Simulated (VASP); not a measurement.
# A slab model of a few sheets of TiNF, part 2 of 2

Wanted: how a few sheets of TiNF relaxes, and what it costs to take an electron out.

VASP 6.6.1; PBEsol, no spin polarisation; plane waves and PAW (F, Ti, N).

So far. Step 2 (Surface relaxation): The run ended after 9 ionic steps, 0.034 eV below its first step, once the forces on the free atoms met EDIFFG = -0.03.

### Step 3. Vacuum level and density of states

A static run writes the electrostatic potential without exchange and correlation (LVHAR), which is flat in the vacuum and gives the level to count from. The dipole correction cancels the field that unlike faces would set up across the vacuum.

File INCAR:

```
SYSTEM = TiNF
PREC = Normal
ENCUT = 400
EDIFF = 1E-06
NELM = 120
ISMEAR = 0
SIGMA = 0.05
LREAL = .FALSE.
ALGO = Fast
GGA = PS
NBANDS = 60
LORBIT = 11
LWAVE = .FALSE.
LCHARG = .TRUE.
IDIPOL = 3
LDIPOL = .TRUE.
DIPOL = 0.5 0.5 0.5
LVHAR = .TRUE.
LVACPOTAV = .TRUE.
LELF = .TRUE.
NEDOS = 1500
```

File POSCAR:

```
TiNF
1.0
    3.0620040000      0.0000000000      0.0000000000
    0.0000000000      3.9643870000      0.0000000000
    0.0000000000      0.0000000000     27.2056991612
F Ti N
4 4 4
Direct
    0.5000000000      0.5000000000      0.7225386906
    0.0000000000      0.0000000000      0.5666764722
    0.5000000000      0.5000000000      0.4333235278
    0.0000000000      0.0000000000      0.2774613094
    0.0000000000      0.5000000000      0.6741481662
    0.5000000000      0.0000000000      0.6150656857
    0.0000000000      0.5000000000      0.3849343143
    0.5000000000      0.0000000000      0.3258518338
    0.0000000000      0.0000000000      0.6630450516
    0.5000000000      0.5000000000      0.6261775761
    0.0000000000      0.0000000000      0.3738224239
    0.5000000000      0.5000000000      0.3369549484
```

File KPOINTS:

```
Automatic mesh
0
Gamma
8 6 1
0 0 0
```

File KPOINTS_OPT:

```
Line mode
14
Line-mode
Reciprocal
  0.00000000   0.00000000   0.00000000 GAMMA
  0.50000000   0.00000000   0.00000000 X

  0.50000000   0.00000000   0.00000000 X
  0.50000000   0.50000000   0.00000000 S

  0.50000000   0.50000000   0.00000000 S
  0.00000000   0.50000000   0.00000000 Y

  0.00000000   0.50000000   0.00000000 Y
  0.00000000   0.00000000   0.00000000 GAMMA

  0.00000000   0.00000000   0.00000000 GAMMA
  0.50000000   0.50000000   0.00000000 S
```

The projector-augmented-wave data sets are F, Ti and N (PBE family, release 64).

Launch:

```sh
$ mpirun -np 4 vasp_std
```

Output:

```text
[banner, memory and clock lines left out]
running    4 mpi-ranks, on    1 nodes
 distrk:  each k-point on    4 cores,    1 groups
 distr:  one band on    1 cores,    4 groups

 POSCAR found type information on POSCAR F TiN
 POSCAR found :  3 types and      12 ions
 [... a notice as in an earlier step ...]

 LDA part: xc-table for (Slater+PW92), standard interpolation
 POSCAR, INCAR and KPOINTS ok, starting setup
 FFT: planning ... GRIDC
 FFT: planning ... GRID_SOFT
 FFT: planning ... GRID
 WAVECAR not read
 entering main loop
       N       E                     dE             d eps       ncg     rms          rms(c)
DAV:   1     0.636199157187E+03    0.63620E+03   -0.21240E+04  2400   0.741E+02
DAV:   2     0.143858254585E+02   -0.62181E+03   -0.54938E+03  2696   0.220E+02
DAV:   3    -0.127949726871E+03   -0.14234E+03   -0.13865E+03  2684   0.125E+02
DAV:   4    -0.132295766387E+03   -0.43460E+01   -0.43322E+01  2736   0.262E+01
DAV:   5    -0.132379445548E+03   -0.83679E-01   -0.83652E-01  2828   0.374E+00    0.566E+01
RMM:   6    -0.104930981929E+03    0.27448E+02   -0.60881E+01  2641   0.239E+01    0.173E+01
RMM:   7    -0.104390049959E+03    0.54093E+00   -0.56288E+00  2465   0.872E+00    0.217E+01
RMM:   8    -0.102346701181E+03    0.20433E+01   -0.40879E+00  2693   0.705E+00    0.959E+00
RMM:   9    -0.101763941341E+03    0.58276E+00   -0.51808E-01  2714   0.269E+00    0.214E+00
RMM:  10    -0.101717953544E+03    0.45988E-01   -0.44689E-02  2901   0.753E-01    0.891E-01
RMM:  11    -0.101702040781E+03    0.15913E-01   -0.30251E-02  2747   0.473E-01    0.505E-01
RMM:  12    -0.101701132666E+03    0.90812E-03   -0.52322E-03  2955   0.246E-01    0.145E-01
RMM:  13    -0.101701260416E+03   -0.12775E-03   -0.11786E-03  2912   0.113E-01    0.157E-01
RMM:  14    -0.101701452830E+03   -0.19241E-03   -0.10212E-03  2787   0.984E-02    0.945E-02
RMM:  15    -0.101701736296E+03   -0.28347E-03   -0.66339E-04  2785   0.700E-02    0.510E-02
RMM:  16    -0.101701991549E+03   -0.25525E-03   -0.76193E-05  2826   0.293E-02    0.268E-02
RMM:  17    -0.101702285389E+03   -0.29384E-03   -0.63015E-05  2805   0.241E-02    0.151E-02
RMM:  18    -0.101702410523E+03   -0.12513E-03   -0.34923E-05  2836   0.181E-02    0.134E-02
RMM:  19    -0.101702449357E+03   -0.38835E-04   -0.16200E-05  2905   0.121E-02    0.627E-03
RMM:  20    -0.101702478454E+03   -0.29097E-04   -0.45460E-06  2610   0.631E-03    0.508E-03
RMM:  21    -0.101702505976E+03   -0.27522E-04   -0.17186E-06  2084   0.442E-03    0.209E-03
RMM:  22    -0.101702536347E+03   -0.30371E-04   -0.10424E-06  2070   0.277E-03    0.205E-03
RMM:  23    -0.101702550112E+03   -0.13765E-04   -0.67708E-07  1942   0.232E-03    0.218E-03
RMM:  24    -0.101702560633E+03   -0.10521E-04   -0.38397E-07  1964   0.183E-03    0.836E-04
RMM:  25    -0.101702562813E+03   -0.21795E-05   -0.53804E-08  1637   0.837E-04    0.883E-04
RMM:  26    -0.101702563643E+03   -0.83014E-06   -0.84022E-09  1221   0.581E-04
|                                                                             |
|           W    W    AA    RRRRR   N    N  II  N    N   GGGG   !!!           |
|           W    W   A  A   R    R  NN   N  II  NN   N  G    G  !!!           |
|           W    W  A    A  R    R  N N  N  II  N N  N  G       !!!           |
|           W WW W  AAAAAA  RRRRR   N  N N  II  N  N N  G  GGG   !            |
|           WW  WW  A    A  R   R   N   NN  II  N   NN  G    G                |
|           W    W  A    A  R    R  N    N  II  N    N   GGGG   !!!           |
|                                                                             |
|     Did not find any points to average over, which means that no vacuum     |
|     field-free region was found. Please increase the size of  your cell     |
|     in the dimension of the dipole correction to obtain accurate            |
|     workfunction values.                                                    |
|                                                                             |

   1 F= -.10170256E+03 E0= -.10170256E+03  d E =-.151173E-11
 Start KPOINTS_OPT (optional k-point list driver)
k-point batch [1-20\70]
       N       E                     dE             ncg
DAV:   1    -0.130272859242E+04   -0.25852E+05     2400
DAV:   2    -0.114222787237E+05   -0.10120E+05     2808
DAV:   3    -0.133998603008E+05   -0.19776E+04     2536
DAV:   4    -0.134559541176E+05   -0.56094E+02     2608
DAV:   5    -0.134568133164E+05   -0.85920E+00     2664
DAV:   6    -0.134568329314E+05   -0.19615E-01     2664
DAV:   7    -0.134568335048E+05   -0.57337E-03     2760
DAV:   8    -0.134568335250E+05   -0.20150E-04     2588
DAV:   9    -0.134568335257E+05   -0.78350E-06     1660
[...]
k-point batch [61-70\70]
       N       E                     dE             ncg
DAV:   1     0.180477698484E+03   -0.16598E+05     1200
DAV:   2    -0.487344210617E+04   -0.50539E+04     1404
DAV:   3    -0.583423608263E+04   -0.96079E+03     1316
DAV:   4    -0.586102389639E+04   -0.26788E+02     1312
DAV:   5    -0.586138203904E+04   -0.35814E+00     1380
DAV:   6    -0.586138878026E+04   -0.67412E-02     1328
DAV:   7    -0.586138893704E+04   -0.15678E-03     1384
DAV:   8    -0.586138894123E+04   -0.41869E-05     1224
DAV:   9    -0.586138894137E+04   -0.13488E-06      848
```

The job ended after 69 s (4 MPI ranks of Intel Xeon 6975P-C (Granite Rapids), shared host; peak memory 0.99 GiB).

From OUTCAR (step 3):

```text
 Found     20 irreducible k-points:

   k-points           NKPTS =     20   k-points in BZ     NKDIM =     20   number of bands    NBANDS=     60

   NELECT =      64.0000    total number of electrons

 E-fermi :  -2.7552

 k-point     1 :       0.0000    0.0000    0.0000
  band No.  band energies     occupation
    ...
     28      -5.4289      2.00000
     29      -4.1750      2.00000
     30      -4.1748      2.00000
     31      -2.9819      2.00000
     32      -2.9810      2.00000
     33      -2.4421      0.00000
     34      -2.4421      0.00000
     35      -1.6183      0.00000
     36      -1.6176      0.00000
     37      -1.4812      0.00000
    ...

 k-point     2 :       0.1250    0.0000    0.0000
  band No.  band energies     occupation
    ...
     28      -4.8942      2.00000
     29      -4.5657      2.00000
     30      -4.5614      2.00000
     31      -3.5441      2.00000
     32      -3.5437      2.00000
     33      -2.0717      0.00000
     34      -2.0712      0.00000
     35      -1.3569      0.00000
     36      -1.3554      0.00000
     37      -1.3493      0.00000
    ...

  Total       -9.4424721     -8.1031062     -6.6457415      0.0000000      0.0000000      0.0000000
  in kB      -45.8094003    -39.3115733    -32.2412848      0.0000000      0.0000000      0.0000000
  external PRESSURE =     -39.1207528 kB  Pullay stress =       0.0000000 kB

 POSITION                                       TOTAL-FORCE (eV/Angst)
 -----------------------------------------------------------------------------------
      1.53100      1.98219     19.65717         0.000000      0.000000      0.001341
      0.00000      0.00000     15.41683         0.000000      0.000000     -0.015215
      1.53100      1.98219     11.78887         0.000000      0.000000      0.015215
      0.00000      0.00000      7.54853         0.000000      0.000000     -0.001341
      0.00000      1.98219     18.34067         0.000000      0.000000      0.006558
      1.53100      0.00000     16.73329         0.000000      0.000000     -0.002702
      0.00000      1.98219     10.47241         0.000000      0.000000      0.002702
      1.53100      0.00000      8.86503         0.000000      0.000000     -0.006558
      0.00000      0.00000     18.03860         0.000000      0.000000     -0.005452
      1.53100      1.98219     17.03560         0.000000      0.000000     -0.009761
      0.00000      0.00000     10.17010         0.000000      0.000000      0.009761
      1.53100      1.98219      9.16709         0.000000      0.000000      0.005452
 -----------------------------------------------------------------------------------
    total drift:                                0.000000     -0.000000      0.000000

  FREE ENERGIE OF THE ION-ELECTRON SYSTEM (eV)
  ---------------------------------------------------
  free  energy   TOTEN  =      -101.7025636428 eV

  energy  without entropy=     -101.7025636428  energy(sigma->0) =     -101.70256364

 vacuum level on the upper side and lower side of the slab         3.605         3.605

 total charge
# of ion       s       p       d       tot
------------------------------------------
    1        1.776   4.346   0.000   6.122
    2        1.776   4.346   0.000   6.122
    3        1.776   4.346   0.000   6.122
    4        1.776   4.346   0.000   6.122
    5        0.525   0.986   2.676   4.187
    6        0.525   0.986   2.676   4.186
    7        0.525   0.986   2.676   4.186
    8        0.525   0.986   2.676   4.187
    9        1.287   2.401   0.000   3.688
   10        1.287   2.401   0.000   3.688
   11        1.287   2.401   0.000   3.688
   12        1.287   2.401   0.000   3.688
--------------------------------------------------
tot         14.348  30.933  10.704  55.985

[... 8 parts as in an earlier step ...]

[... 6 further parts left out ...]
```

Numbers from this step:

| Item | Value |
| --- | --- |
| electronic cycles | 26 |
| Fermi energy | -2.755 eV |
| least gap on mesh and path | 0.5389 eV |
| least direct gap on mesh and path | 0.5389 eV |
| vacuum levels | 3.605, 3.605 eV |
| ionisation potentials of the upper and lower face | 6.586, 6.586 eV |
| electron affinities of the upper and lower face | 6.047, 6.047 eV |

Electronic bands along the path, in eV, zero at the valence-band top; v1 is the highest filled band, c1 the lowest empty one:

```tsv
point	v4	v3	v2	v1	c1	c2	c3	c4
Γ	-1.19	-1.19	0.00	0.00	0.54	0.54	1.36	1.36
0.46 of the way	-1.42	-1.41	-1.26	-1.26	1.21	1.21	1.72	1.72
X	-1.54	-1.54	-1.54	-1.54	1.60	1.60	1.60	1.60
0.46 of the way	-1.47	-1.47	-1.47	-1.47	1.20	1.20	1.20	1.20
S	-2.76	-2.76	-2.76	-2.76	1.91	1.91	1.91	1.91
0.54 of the way	-2.18	-2.18	-2.17	-2.17	1.45	1.45	1.45	1.45
Y	-2.19	-2.19	-2.18	-2.18	1.09	1.09	1.09	1.09
0.46 of the way	-2.10	-2.09	-2.08	-2.08	1.14	1.14	1.39	1.39
Γ	-1.19	-1.19	0.00	0.00	0.54	0.54	1.36	1.36
0.54 of the way	-2.12	-2.12	-1.42	-1.42	1.21	1.21	1.41	1.41
S	-2.76	-2.76	-2.76	-2.76	1.91	1.91	1.91	1.91
```

Of the projections kept (F, Ti, N), the largest for each band there; the rest of the weight can lie on other orbitals:

```tsv
point	v4	v3	v2	v1	c1	c2	c3	c4
Γ	N 0.55	N 0.55	N 0.74	N 0.74	Ti 1.00	Ti 1.00	Ti 0.98	Ti 0.98
X	N 0.63	N 0.63	N 0.63	N 0.63	Ti 0.81	Ti 0.81	Ti 0.81	Ti 0.81
S	Ti 0.50	Ti 0.50	Ti 0.50	Ti 0.50	Ti 0.91	Ti 0.91	Ti 0.91	Ti 0.91
Y	F 0.38	F 0.38	F 0.39	F 0.39	Ti 0.93	Ti 0.93	Ti 0.93	Ti 0.93
Γ	N 0.55	N 0.55	N 0.74	N 0.74	Ti 1.00	Ti 1.00	Ti 0.98	Ti 0.98
S	Ti 0.50	Ti 0.50	Ti 0.50	Ti 0.50	Ti 0.91	Ti 0.91	Ti 0.91	Ti 0.91
```

The density of states has structure finer than the step of the table below, so its rows give means over 0.5 eV, whole bins alone (the curve runs from -12.0 to 8.46 eV). Peaks (eV: height): total -5.52: 39.1, -4.98: 22.7, -4.68: 22.1, 2.16: 25.7; F p -5.52: 23.5, -4.98: 12.0, -4.68: 12.1; Ti s -5.83: 1.87, -5.37: 0.803, -5.14: 0.756, -3.83: 0.566; Ti p -5.52: 1.69, -4.98: 1.96, -4.83: 1.53, -4.68: 1.15; Ti d 1.39: 13.8, 2.16: 22.5, 2.54: 11.0, 4.85: 14.4.

Means over bins of 0.077 eV. Table of density of states by energy, zero at the valence-band top; means over each step; values in states/eV/cell:

```tsv
energy (eV)	total	F p	Ti s	Ti p	Ti d	N s	N p
-7.0	0	0	0	0	0	0	0
-6.5	0.0347	0.00997	0.00695	1.4e-4	0.00597	0	0.00601
-6.0	5.92	2.48	0.763	0.111	0.962	0.0219	0.647
-5.5	21.6	12.0	0.613	0.978	4.13	0.0607	1.19
-5.0	15.0	7.66	0.432	1.16	2.19	0.0526	1.43
-4.5	12.2	5.98	0.192	0.490	2.19	0.0355	1.38
-4.0	5.08	1.28	0.202	0.367	1.27	0.0140	1.34
-3.5	6.57	1.50	0.172	0.617	1.51	0.0399	1.89
-3.0	7.23	1.23	0.0697	0.736	1.87	0.0251	2.34
-2.5	7.60	1.07	0.0407	0.553	1.94	0.0483	2.66
-2.0	6.65	1.00	0.0845	0.400	1.44	0.0341	2.43
-1.5	5.75	0.318	0.106	0.534	1.16	0.0309	2.61
-1.0	1.87	0.100	0.0755	0.173	0.212	0.0101	0.948
-0.5	0.333	3.1e-4	0	0.0535	0.102	0	0.148
0.0	0.167	0.00146	0	0.0373	4.8e-4	0	0.109
0.5	0.167	0	0	2.5e-5	0.159	0	8.2e-5
1.0	5.25	0.222	0.0452	0.111	4.13	0.0205	0.324
1.5	11.9	0.400	0.125	0.264	9.73	0.0161	0.667
2.0	19.7	0.607	0.113	0.259	17.1	0.0129	0.894
2.5	9.05	0.242	0.301	0.202	6.98	0.0162	0.889
3.0	1.84	0.0265	0.100	0.0231	1.34	0.00142	0.255
3.5	0.717	0.0231	3.6e-4	0.0372	0.465	0.00116	0.0552
4.0	3.70	0.139	0.00968	0.175	2.56	0.0712	0.285
4.5	10.2	0.411	0.0137	0.459	6.90	0.230	1.16
5.0	9.03	0.346	0.00243	0.384	6.12	0.222	1.37
5.5	3.15	0.0958	0.0566	0.120	1.86	0.112	0.480
6.0	5.35	0.145	0.107	0.145	2.86	0.101	0.968
6.5	2.39	0.0636	0.0384	0.0466	0.623	0.0253	0.273
7.0	2.54	0.0654	0.0179	0.0974	0.139	0.0220	0.116
7.5	1.94	0.0465	0.0303	0.0751	0.0720	0.0302	0.0665
8.0	3.91	0.0958	0.0473	0.235	0.102	0.0437	0.130
```

The planar average of the electrostatic potential oscillates, so the rows of the table below give means over windows of 1.55 Å about each position, cut where the curve ends. Its maxima inside the range that stand out by 2 % of the span (Å: eV): 8.2: -0.0654, 9.7: -6.44, 11.2: -0.0678, 13.6: 6.35, 16.0: -0.0678, 17.5: -6.44, 19.0: -0.0654. Its minima: 7.8: -1.22, 9.2: -7.59, 10.1: -7.59, 11.6: -1.22, 15.6: -1.22, 17.1: -7.59, 18.0: -7.59, 19.4: -1.22.

Zero at the Fermi level. Table of planar average of the electrostatic potential by height; means over each step:

```tsv
height (Å)	planar average of the electrostatic potential (eV)
0.78	6.37
2.33	6.37
3.88	6.37
5.43	6.36
6.98	3.39
8.53	-3.33
10.08	-6.31
11.63	0.235
13.18	6.15
14.73	3.97
16.28	-2.84
17.83	-6.71
19.38	-0.287
20.93	6.00
22.48	6.37
24.03	6.37
25.58	6.37
```

Density of states in the PAW spheres, an atom over height of the layer and energy from the Fermi level.

Ten even steps from '_' (0.00 states/eV) to '@' (2.84 states/eV), each cell a mean:
```
________________________
________________________
________________________
________________________
________________________
__..::::..____..::::..__
__........____........__
__..::::..____..::::..__
__::::::::____::::::::__
..::::::::....::::::::..
..::....::....::....::..
........................
........................
==::....::====::....::==
##--....--####--....--##
##--....--####--....--##
@@==____==@@@@==____==@@
....____........____....
________________________
________________________
________________________
________________________
```
Columns: height of the layer (Å) from 7.5 to 19.7 (not evenly spaced); rows upwards: energy from the Fermi level (eV) from -7.9 to 0.5.

Electrostatic potential energy in the ca plane at fractional y = 0.000, with atoms of F and Ti and N within 0.2 Å of it. With pseudopotentials it is smooth inside the atoms' cores, unlike the true potential.

Ten even steps from '0' (-50 eV) to '9' (4 eV), each cell a mean:
```
88500399999999998302788730179999999999999999
77766899999999999877777776799999999999999999
66788999999999999987766678999999999999999999
55679999999999999987655678999999999999999999
56679999999999999987665678999999999999999999
67788999999999999988766778899999999999999999
77732699999999999625777752489999999999999999
88401289999999998100788711069999999999999999
```
Columns run along c (16.0 Å, from fractional 0.33 to 0.91 of the cell; values clipped at the 3rd and 97th percentile), rows up along a (3.1 Å). Atoms in or near the plane, at fractional coordinates: F at (0.57, 0.00), Ti at (0.62, 0.50), N at (0.66, 0.00), N at (0.37, 0.00).

Valence density in the ca plane at fractional y = 0.000, with atoms of F and Ti and N within 0.2 Å of it. It is the smooth field of the valence electrons, not physical close to the nuclei.

Values in units of 1e0 e/Å³, 5 rows by 16 columns, each cell a mean:
```
0.0 0.0 0.0 0.0 0.0 0.1 4.1 1.0 0.8 2.1 0.2 0.0 0.0 0.2 4.3 0.8
0.0 0.0 0.0 0.0 0.0 0.0 0.3 0.5 0.5 0.4 0.1 0.0 0.0 0.0 0.3 0.5
0.0 0.0 0.0 0.0 0.0 0.0 0.1 0.6 0.5 0.1 0.0 0.0 0.0 0.0 0.1 0.6
0.0 0.0 0.0 0.0 0.0 0.0 0.7 0.5 0.5 0.7 0.1 0.0 0.0 0.1 0.7 0.4
0.0 0.0 0.0 0.0 0.0 0.2 6.5 1.5 0.9 2.8 0.2 0.0 0.0 0.2 6.8 1.1
```
Columns run along c (16.0 Å, from fractional 0.04 to 0.63 of the cell), rows up along a (3.1 Å). Atoms in or near the plane, at fractional coordinates: F at (0.57, 0.00), F at (0.28, 0.00), Ti at (0.62, 0.50), Ti at (0.33, 0.50), N at (0.37, 0.00).

ELF in the ca plane at fractional y = 0.000, with atoms of F and Ti and N within 0.2 Å of it. It is the smooth field of the valence electrons, not physical close to the nuclei.

Ten even steps from '0' (0.00) to '9' (0.84), each cell a mean:
```
16976996200001369989724886898410100000000000
04899974000000136898402699985200000000000000
01366530000000012443100256641000000000000000
00011100000000000000000001100000000000000000
00123210000000001111000023310000010000000000
02689852000000024776201479873000000000000000
15999985100000148999613898997300000000000000
17954997210000179968724872798510000000000000
```
Columns run along c (16.0 Å, from fractional 0.33 to 0.91 of the cell), rows up along a (3.1 Å). Atoms in or near the plane, at fractional coordinates: F at (0.57, 0.00), Ti at (0.62, 0.50), N at (0.66, 0.00), N at (0.37, 0.00).

The map of layer states is cut here 0.5 eV above the Fermi level, so it leaves out the states above that.

The vacuum level lies 6.59 eV above the highest filled level at the upper face; both faces agree, as the slab has next to no dipole.

The program found no field-free point at its default tolerance, but its printed level agrees with the flat part of the planar average.

### Step 4. Derived quantities

This step: slab, PBEsol; plane waves and PAW (VASP 6.6.1).

No new run; the numbers come from the runs before.

Numbers from this step:

| Quantity | Value |
| --- | --- |
| ionisation potential at the upper face | 6.586 eV |

### Step 5. Outcome

```
ionisation potential of the clean slab : 6.59 eV
```

The ionisation potential is 6.59 eV at both faces. The atom that ends on top (F) moved inwards by 0.05 Å, counted from the mean of all atoms. Semilocal band edges put the ionisation potential too low and the gap too small. The cell in the plane was kept as given and was not relaxed here. The slab has a gap, so the level below the vacuum is counted from the highest filled level.

[Lines on the potential files, build, host, timing and source positions are cut from VASP's logs without a mark.]

[Logs are printed without paths, hosts, clocks, repeated set-up lines and the standing remarks that a program may print on its own settings, such as how far it seeks lower states.]

[Hosts, paths, dates, database ids (printed as entryN), source tags and the programs' standing remarks are cut or masked in the printed files.]

[Runs that stopped without an error message from VASP are left out.]

[In band tables of VASP the shares of atoms and orbitals are scaled to a sum of 1 inside the atoms' spheres.]
